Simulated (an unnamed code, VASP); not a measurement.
# K2Se in two plane-wave programs

Wanted: the spread between two codes on one cell, functional and k mesh.

Calculated with the unnamed code; plane waves, with VASP 6.6.1 beside it; single point at PBEsol.

## (1) The starting structure

It takes space group Fm-3m (No. 225, cubic). The conventional cell has a = 7.676 Å, b = 7.676 Å, c = 7.676 Å, α = 90.00°, β = 90.00°, γ = 90.00°. Se has 8 K at 3.32 Å nearest. Nearest to K lie 4 Se at 3.32 Å. Farther neighbours and most contacts between anions are not listed.

Structure file:

```
Se K
1.0
     0.00000    3.83800    3.83800
     3.83800    0.00000    3.83800
     3.83800    3.83800    0.00000
Se K
1 2
Direct
  0.00000 0.00000 0.00000
  0.75000 0.75000 0.75000
  0.25000 0.25000 0.25000
```

## (2) VASP: single point, PBEsol

A single point gives forces, pressure and levels at one fixed geometry, so differences don't come from the geometry; what else differs is listed under the comparison.

Lines of VASP's logs that name or quote its potential files are left out.

INCAR

```
SYSTEM = K2Se
PREC = Accurate
ENCUT = 400
EDIFF = 1E-05
NELM = 100
ISMEAR = 0
SIGMA = 0.05
LREAL = .FALSE.
ALGO = Normal
GGA = PS
NBANDS = 18
LORBIT = 11
LWAVE = .FALSE.
LCHARG = .FALSE.
KPAR = 4
```

POSCAR

```
K2Se
1.0
    0.0000000000      3.8380000000      3.8380000000
    3.8380000000      0.0000000000      3.8380000000
    3.8380000000      3.8380000000      0.0000000000
Se K
1 2
Direct
    0.0000000000      0.0000000000      0.0000000000
    0.7500000000      0.7500000000      0.7500000000
    0.2500000000      0.2500000000      0.2500000000
```

KPOINTS

```
Automatic mesh
0
Gamma
6 6 6
0 0 0
```

PAW data sets: Se and K_sv (PBE family, release 64).

The run is started by

```console
mpirun -np 4 vasp_std
```

Numbers of over 12 decimals in the logs are rounded to 6 here.

Output:

```text
[banner, memory and clock lines left out]
running    4 mpi-ranks, on    1 nodes
 distrk:  each k-point on    1 cores,    4 groups
 distr:  one band on    1 cores,    1 groups

 POSCAR found type information on POSCAR SeK
 POSCAR found :  2 types and       3 ions
|                                                                             |
|               ----> ADVICE to this user running VASP <----                  |
|                                                                             |
|     You enforced a specific xc type in the INCAR file but a different       |
|     [... a line on the potential file left out ...]
|     I HOPE YOU KNOW WHAT YOU ARE DOING!                                     |
|                                                                             |

 LDA part: xc-table for (Slater+PW92), standard interpolation
 POSCAR, INCAR and KPOINTS ok, starting setup
 FFT: planning ... GRIDC
 FFT: planning ... GRID_SOFT
 FFT: planning ... GRID
 WAVECAR not read
 entering main loop
       N       E                     dE             d eps       ncg     rms          rms(c)
DAV:   1     0.130849252483E+03    0.13085E+03   -0.95134E+03   576   0.936E+02
DAV:   2     0.178509662292E+00   -0.13067E+03   -0.12715E+03   640   0.275E+02
DAV:   3    -0.101987543793E+02   -0.10377E+02   -0.10353E+02  1068   0.590E+01
DAV:   4    -0.104032496625E+02   -0.20450E+00   -0.20442E+00   814   0.784E+00
DAV:   5    -0.104108007789E+02   -0.75511E-02   -0.75508E-02   932   0.102E+00    0.480E+00
DAV:   6    -0.946025775082E+01    0.95054E+00   -0.22969E+00   740   0.603E+00    0.403E+00
DAV:   7    -0.936417858181E+01    0.96079E-01   -0.92735E-01   734   0.311E+00    0.264E+00
DAV:   8    -0.938584974977E+01   -0.21671E-01   -0.22627E-01   640   0.196E+00    0.819E-01
DAV:   9    -0.937308520736E+01    0.12765E-01   -0.62846E-02   666   0.774E-01    0.309E-01
DAV:  10    -0.937607989118E+01   -0.29947E-02   -0.60358E-03   632   0.316E-01    0.847E-02
DAV:  11    -0.937621191188E+01   -0.13202E-03   -0.17720E-03   778   0.131E-01    0.708E-02
DAV:  12    -0.937635345121E+01   -0.14154E-03   -0.41281E-04   604   0.701E-02    0.281E-02
DAV:  13    -0.937634700378E+01    0.64474E-05   -0.75961E-05   704   0.250E-02
   1 F= -.93763470E+01 E0= -.93763470E+01  d E =-.571098E-16
```

From OUTCAR (step 2):

```text
ion  position               nearest neighbor table
   1  0.000  0.000  0.000-
   2  0.750  0.750  0.750-
   3  0.250  0.250  0.250-

  LATTYP: Found a face centered cubic cell.
 ALAT       =     7.6760000000

 Subroutine GETGRP returns: Found 48 space group operations
 (whereof 48 operations were pure point group operations)

The static configuration has the point symmetry O_h .

 Found     16 irreducible k-points:

   k-points           NKPTS =     16   k-points in BZ     NKDIM =     16   number of bands    NBANDS=     18

   dimension x,y,z NGX =    36 NGY =   36 NGZ =   36
   dimension x,y,z NGXF=    72 NGYF=   72 NGZF=   72

   ENCUT  =  400.0 eV  29.40 Ry    5.42 a.u.   8.85  8.85  8.85*2*pi/ulx,y,z

   NELECT =      24.0000    total number of electrons

 k-points in reciprocal lattice and weights: Automatic mesh
   0.00000000  0.00000000  0.00000000       0.005
   0.16666667  0.00000000  0.00000000       0.037
   0.33333333  0.00000000  0.00000000       0.037
   0.50000000  0.00000000  0.00000000       0.019
   0.16666667  0.16666667  0.00000000       0.028
   0.33333333  0.16666667  0.00000000       0.111
   0.50000000  0.16666667  0.00000000       0.111
  -0.33333333  0.16666667  0.00000000       0.111
  -0.16666667  0.16666667  0.00000000       0.056
[...]
-0.33333333  0.33333333  0.16666667       0.111
  -0.33333333  0.50000000  0.16666667       0.056

 average (electrostatic) potential at core
       1 -56.1441       2 -37.0592       3 -37.0592

 E-fermi :  -0.4682

 k-point     1 :       0.0000    0.0000    0.0000
  band No.  band energies     occupation
    ...
      8     -13.3563      2.00000
      9     -10.7752      2.00000
     10      -0.8815      2.00000
     11      -0.8815      2.00000
     12      -0.8815      2.00000
     13       1.3114      0.00000
     14       4.5348      0.00000
     15       4.5348      0.00000
     16       6.5701      0.00000
     17       6.5701      0.00000
    ...

 k-point     2 :       0.1667    0.0000    0.0000
  band No.  band energies     occupation
    ...
      8     -13.3699      2.00000
      9     -10.7301      2.00000
     10      -1.0996      2.00000
     11      -0.8558      2.00000
     12      -0.8558      2.00000
     13       1.8789      0.00000
     14       4.5496      0.00000
     15       4.5496      0.00000
     16       5.9357      0.00000
     17       6.4803      0.00000
    ...

 k-point     3 :       0.3333    0.0000    0.0000
  band No.  band energies     occupation
    ...
      8     -13.4061      2.00000
      9     -10.6448      2.00000
     10      -1.3476      2.00000
     11      -0.8045      2.00000
     12      -0.8045      2.00000
     13       2.9016      0.00000
     14       4.6511      0.00000
     15       4.6511      0.00000
     16       4.8082      0.00000
     17       6.2999      0.00000
    ...

  Total       -0.2663350     -0.2663350     -0.2663350      0.0000000      0.0000000      0.0000000
  in kB       -3.7739300     -3.7739300     -3.7739300      0.0000000      0.0000000      0.0000000
  external PRESSURE =      -3.7739300 kB  Pullay stress =       0.0000000 kB

  energy-cutoff  :      400.00
  volume of cell :      113.07
      direct lattice vectors                 reciprocal lattice vectors
     0.000000000  3.838000000  3.838000000    -0.130276186  0.130276186  0.130276186
     3.838000000  0.000000000  3.838000000     0.130276186 -0.130276186  0.130276186
     3.838000000  3.838000000  0.000000000     0.130276186  0.130276186 -0.130276186

 POSITION                                       TOTAL-FORCE (eV/Angst)
 -----------------------------------------------------------------------------------
      0.00000      0.00000      0.00000        -0.000000      0.000000     -0.000000
      5.75700      5.75700      5.75700        -0.000000     -0.000000      0.000000
      1.91900      1.91900      1.91900         0.000000      0.000000      0.000000
 -----------------------------------------------------------------------------------
    total drift:                                0.000000      0.000000      0.000000

  FREE ENERGIE OF THE ION-ELECTRON SYSTEM (eV)
  ---------------------------------------------------
  free  energy   TOTEN  =        -9.3763470038 eV

  energy  without entropy=       -9.3763470038  energy(sigma->0) =       -9.37634700

 total charge
# of ion       s       p       d       tot
------------------------------------------
    1        1.433   2.399   0.001   3.833
    2        1.965   5.561   0.032   7.558
    3        1.965   5.561   0.032   7.558
--------------------------------------------------
tot          5.362  13.521   0.065  18.949

[... 3 further parts left out ...]
```

The run ends at a pressure of -0.38 GPa.

## (3) the unnamed code: single point, PBEsol

The unnamed code runs on its default PAW (the set named soft_2) files.

The same cell, functional, mesh and smearing now go to the unnamed code, which takes its cutoff from its data sets.

input.yaml

```yaml
crystal:
  lattice:
    - [0.0, 3.838, 3.838]
    - [3.838, 0.0, 3.838]
    - [3.838, 3.838, 0.0]
  atoms:
    - { symbol: Se, position: [0.0, 0.0, 0.0] }
    - { symbol: K, position: [0.75, 0.75, 0.75] }
    - { symbol: K, position: [0.25, 0.25, 0.25] }
hamiltonian:
  xc: pbesol
  pseudopotentials: { kind: paw }
kpoints:
  mp_grid: { grid: [6, 6, 6] }
scf:
  occupations: { method: gaussian, width: 0.05 }
  n_extra_bands: 4
output:
  forces: true
  stress: true
  eigenvalues: true
  write_density: true
  write_potential: true
  elf: true
  volumetric_format: npy
```

The run is started by

```console
dft run input.yaml --threads 2 --pin off --max-ram 4608MiB --backend cpu --events-out ev --progress --plain --runs-dir out
```

Output:

```text
scf.n_extra_bands = 4 over 17 filled bands (N_el = 34.0): the run solves 21 bands
Engine: dft, aarch64-unknown-linux-gnu
Pseudopotentials: kind: paw
Pseudopotential: Se, paw, valence charge 16, recommended cutoff 420 eV (normal), Se.paw
Pseudopotential: K, paw, valence charge 9, recommended cutoff 420 eV (normal), K.paw
Functional definition: PBEsol
  exchange = pbesol_x
  correlation = pbesol_c
Crystal: 3 atoms, lattice volume = 113.069 Å³
Basis set: ecut = 420 eV, 2229 PW (Γ), exchange–correlation on 80×80×80 points (8 copies of the dense FFT grid, shifted against one another)
Bands: 21, of which v1, the nominal top of the filled ones, is band 17 counted from 1 (16 counted from 0)
Symmetry: 48 space group operations
Space group: Fm-3m (ITA 225), of the structure as read, at distance tolerance 4.8e-5 Å
k-points: 16 of 216
Non-local potential: Se, projectors of the file, l = 0: 2, l = 1: 2, l = 2: 3, l = 3: 1
Non-local potential: K, projectors of the file, l = 0: 3, l = 1: 2, l = 2: 2
PAW form: soft (Blöchl's): semilocal exchange-correlation on the pseudo side does not see the compensation charge
PAW frozen core: Se, regenerated for the run's functional, and the local potential with it (the file was generated under x = pbe(κ = 0.804, μ = 0.219515), c = pbe(β = 0.066725))
PAW frozen core: K, regenerated for the run's functional, and the local potential with it (the file was generated under x = pbe(κ = 0.804, μ = 0.219515), c = pbe(β = 0.066725))
PAW one-centre angular grid: Se, 590 points (default); XC on 64 Gauss nodes
PAW one-centre angular grid: K, 110 points (default); XC on 64 Gauss nodes
Initial density: superposition of atomic densities (neutral atoms: chi_scale 0, normalization atom), corrected by the library's trained network
Initial wavefunctions: pseudopotential atomic-orbital guess
Functional: x = pbesol(κ = 0.804, μ = 0.123457), c = pbesol(β = 0.046)
SCF iter   1: F=—  HF=-8459.530054 eV  |F-HF|=—  |Δ(HF+E_count)|=         —  Δρ=1.94e-3  dr2=3.91e-3  ethr=1.77e-3  ⟨swp⟩=6.1  Hψ=1641  notcnv=0
preconditioner: auto → none  [insulator: Δε(μ)=2.055 eV  Ē_g=13.770 eV  σ=0.050 eV  W_gap=1.00  n_scr=14 (ndim 8)  ℏωp=15.6 eV  f_vac=0.193  D(μ)=0.00/eV (n_scr^D=0)  ε∞_Penn≈2.3]
SCF iter   2: F=—  HF=-8459.527587 eV  |F-HF|=—  |Δ(HF+E_count)|=   2.47e-3  Δρ=7.44e-4  dr2=2.50e-4  ethr=1.15e-5  ⟨swp⟩=2.1  Hψ=665  notcnv=0
SCF iter   3: F=—  HF=-8459.527638 eV  |F-HF|=—  |Δ(HF+E_count)|=   5.03e-5  Δρ=2.68e-4  dr2=5.14e-5  ethr=7.35e-7  ⟨swp⟩=2.9  Hψ=608  notcnv=0
SCF iter   4: F=—  HF=-8459.527655 eV  |F-HF|=—  |Δ(HF+E_count)|=   1.71e-5  Δρ=8.50e-5  dr2=7.21e-6  ethr=1.51e-7  ⟨swp⟩=2.2  Hψ=428  notcnv=0
SCF iter   5: F=—  HF=-8459.527655 eV  |F-HF|=—  |Δ(HF+E_count)|=   5.61e-7  Δρ=9.60e-6  dr2=1.16e-7  ethr=2.12e-8  ⟨swp⟩=2.7  Hψ=543  notcnv=0
SCF iter   6: F=-8459.527656 eV  HF=-8459.527656 eV  |F-HF|=3.63e-8  |Δ(HF+E_count)|=   3.27e-7  Δρ=3.45e-6  dr2=1.06e-8  ethr=2.94e-10  ⟨swp⟩=9.9  Hψ=2273  notcnv=0
SCF 1 converged in 6 iterations: F = -8459.527656 eV  dr2 = 1.06e-8
  greatest PAW one-centre occupation: 1.000 electrons in one spin orbital (limit 2), on the Se atom at site 0 (counted from 0), in its partial waves of l = 2
SCF converged after 6 iterations
Free energy (F): -8459.527656 eV
Harris-Foulkes:  -8459.527656 eV  (|F-HF|=3.63e-8)
Internal energy: -8459.527656 eV  (E = F + TS)
E sigma→0 (E₀):  -8459.527656 eV
Fermi energy:    3.738018 eV
--- Per-component energies (eV) ---
  E_band       = -647.344240
  E_kinetic    = 626.930068
  E_local      = -4285.024293  (includes V_loc(G=0)·N_el)
  E_nonlocal   = -565.784860
  E_hartree    = 1921.755100
  E_xc         = -370.823753
  E_vxc        = -426.169500  (∫ρ·V_xc dr)
  E_paw        = -3391.372944  (= ΣΔE_a)
  E_vpaw       = 159.193359  (= ΣTr[D̂ρ^β])
  E_aug_tail   = -0.000593  (compensation charges beyond the density's cutoff)
  E_ewald      = -2396.430602
  E_core_change = 1.224221  (= ΣΔE_core)
  E_smearing   = -0.000000  (= −TS)
  E_closure    = 0.000000  (closes the sum)
  Σ components = -8459.527656   (vs F -8459.527656, Δ=0.00e0)
--- Forces (eV/Å), atoms counted from 1 ---
  atom   1  Se    -0.00000000    -0.00000000     0.00000000
  atom   2  K     -0.00000000    -0.00000000    -0.00000000
  atom   3  K     -0.00000000    -0.00000000    -0.00000000
  max |Σ_I F_I| component: 3.24e-17 eV/Å
--- Stress (GPa, compression-positive) ---
       -0.418862      -0.000000       0.000000
        0.000000      -0.418862      -0.000000
        0.000000      -0.000000      -0.418862
  P = ⅓ Tr σ = -0.4189 GPa (-4.189 kbar)
--- Band table (eV; the first three rows and the last of 16) ---
  k-point 0: bands = [... 13 lower, -7.3268, 2.5715, 2.5715, 2.5715, 4.7661, 7.9927, 7.9927, 10.0142]
  k-point 1: bands = [... 13 lower, -7.2819, 2.3543, 2.5973, 2.5973, 5.3328, 8.0069, 8.0069, 9.3852]
  k-point 2: bands = [... 13 lower, -7.1971, 2.1076, 2.6488, 2.6488, 6.3548, 8.1069, 8.1069, 8.2612]
  k-point 15: bands = [... 13 lower, -7.1148, 2.1150, 2.4995, 2.6915, 6.1736, 7.8874, 8.5804, 9.1648]
```

Run time: 2.9 s. Hardware: 2 threads of Arm Neoverse N1, shared host; peak memory 0.37 GiB.

In the SCF lines HF is the Harris–Foulkes energy and dr2 the Hartree energy of the density residual, in eV; the loop may stop once dr2 is under the threshold and the program's other checks hold. Hψ counts applications of the Hamiltonian.

The run ends at a pressure of -0.42 GPa.

## (4) Differences

Known differences besides the PAW data sets themselves: the data sets hold 34 valence electrons in the unnamed code (default PAW (the set named soft_2) files) and 24 in VASP; the cutoff is 420 eV in the unnamed code and 400 eV in VASP; the unnamed code makes its cores anew for this functional, VASP keeps those of its PBE data sets; VASP leaves aspherical gradient terms in its spheres out (LASPH is not set), the unnamed code keeps them. Total energies have different zeros and are not compared.

Compared:

| quantity | unnamed code | VASP | difference |
| --- | --- | --- | --- |
| pressure (GPa) | -0.42 | -0.38 | -0.04 |
| gap on the k mesh (eV) | 2.058 | 2.058 | +0.001 |

## (5) Results

```
difference in gap on the k mesh (single point, PBEsol) : 7.3e-4 eV
```

**Reading.** The difference in gap on the k mesh is 7.3e-4 eV (single point, PBEsol), within the 0.08 eV picked in this series as the mark of a large difference. How closely two codes agree says nothing of how well the functional describes the real material.

[Lines on the potential files, build, host, timing and source positions are cut from VASP's logs without a mark.]

[Logs are printed without paths, hosts, clocks, repeated set-up lines and the standing remarks that a program may print on its own settings, such as how far it seeks lower states.]

[Hosts, paths, dates, database ids (printed as entryN), source tags and the programs' standing remarks are cut or masked in the printed files.]
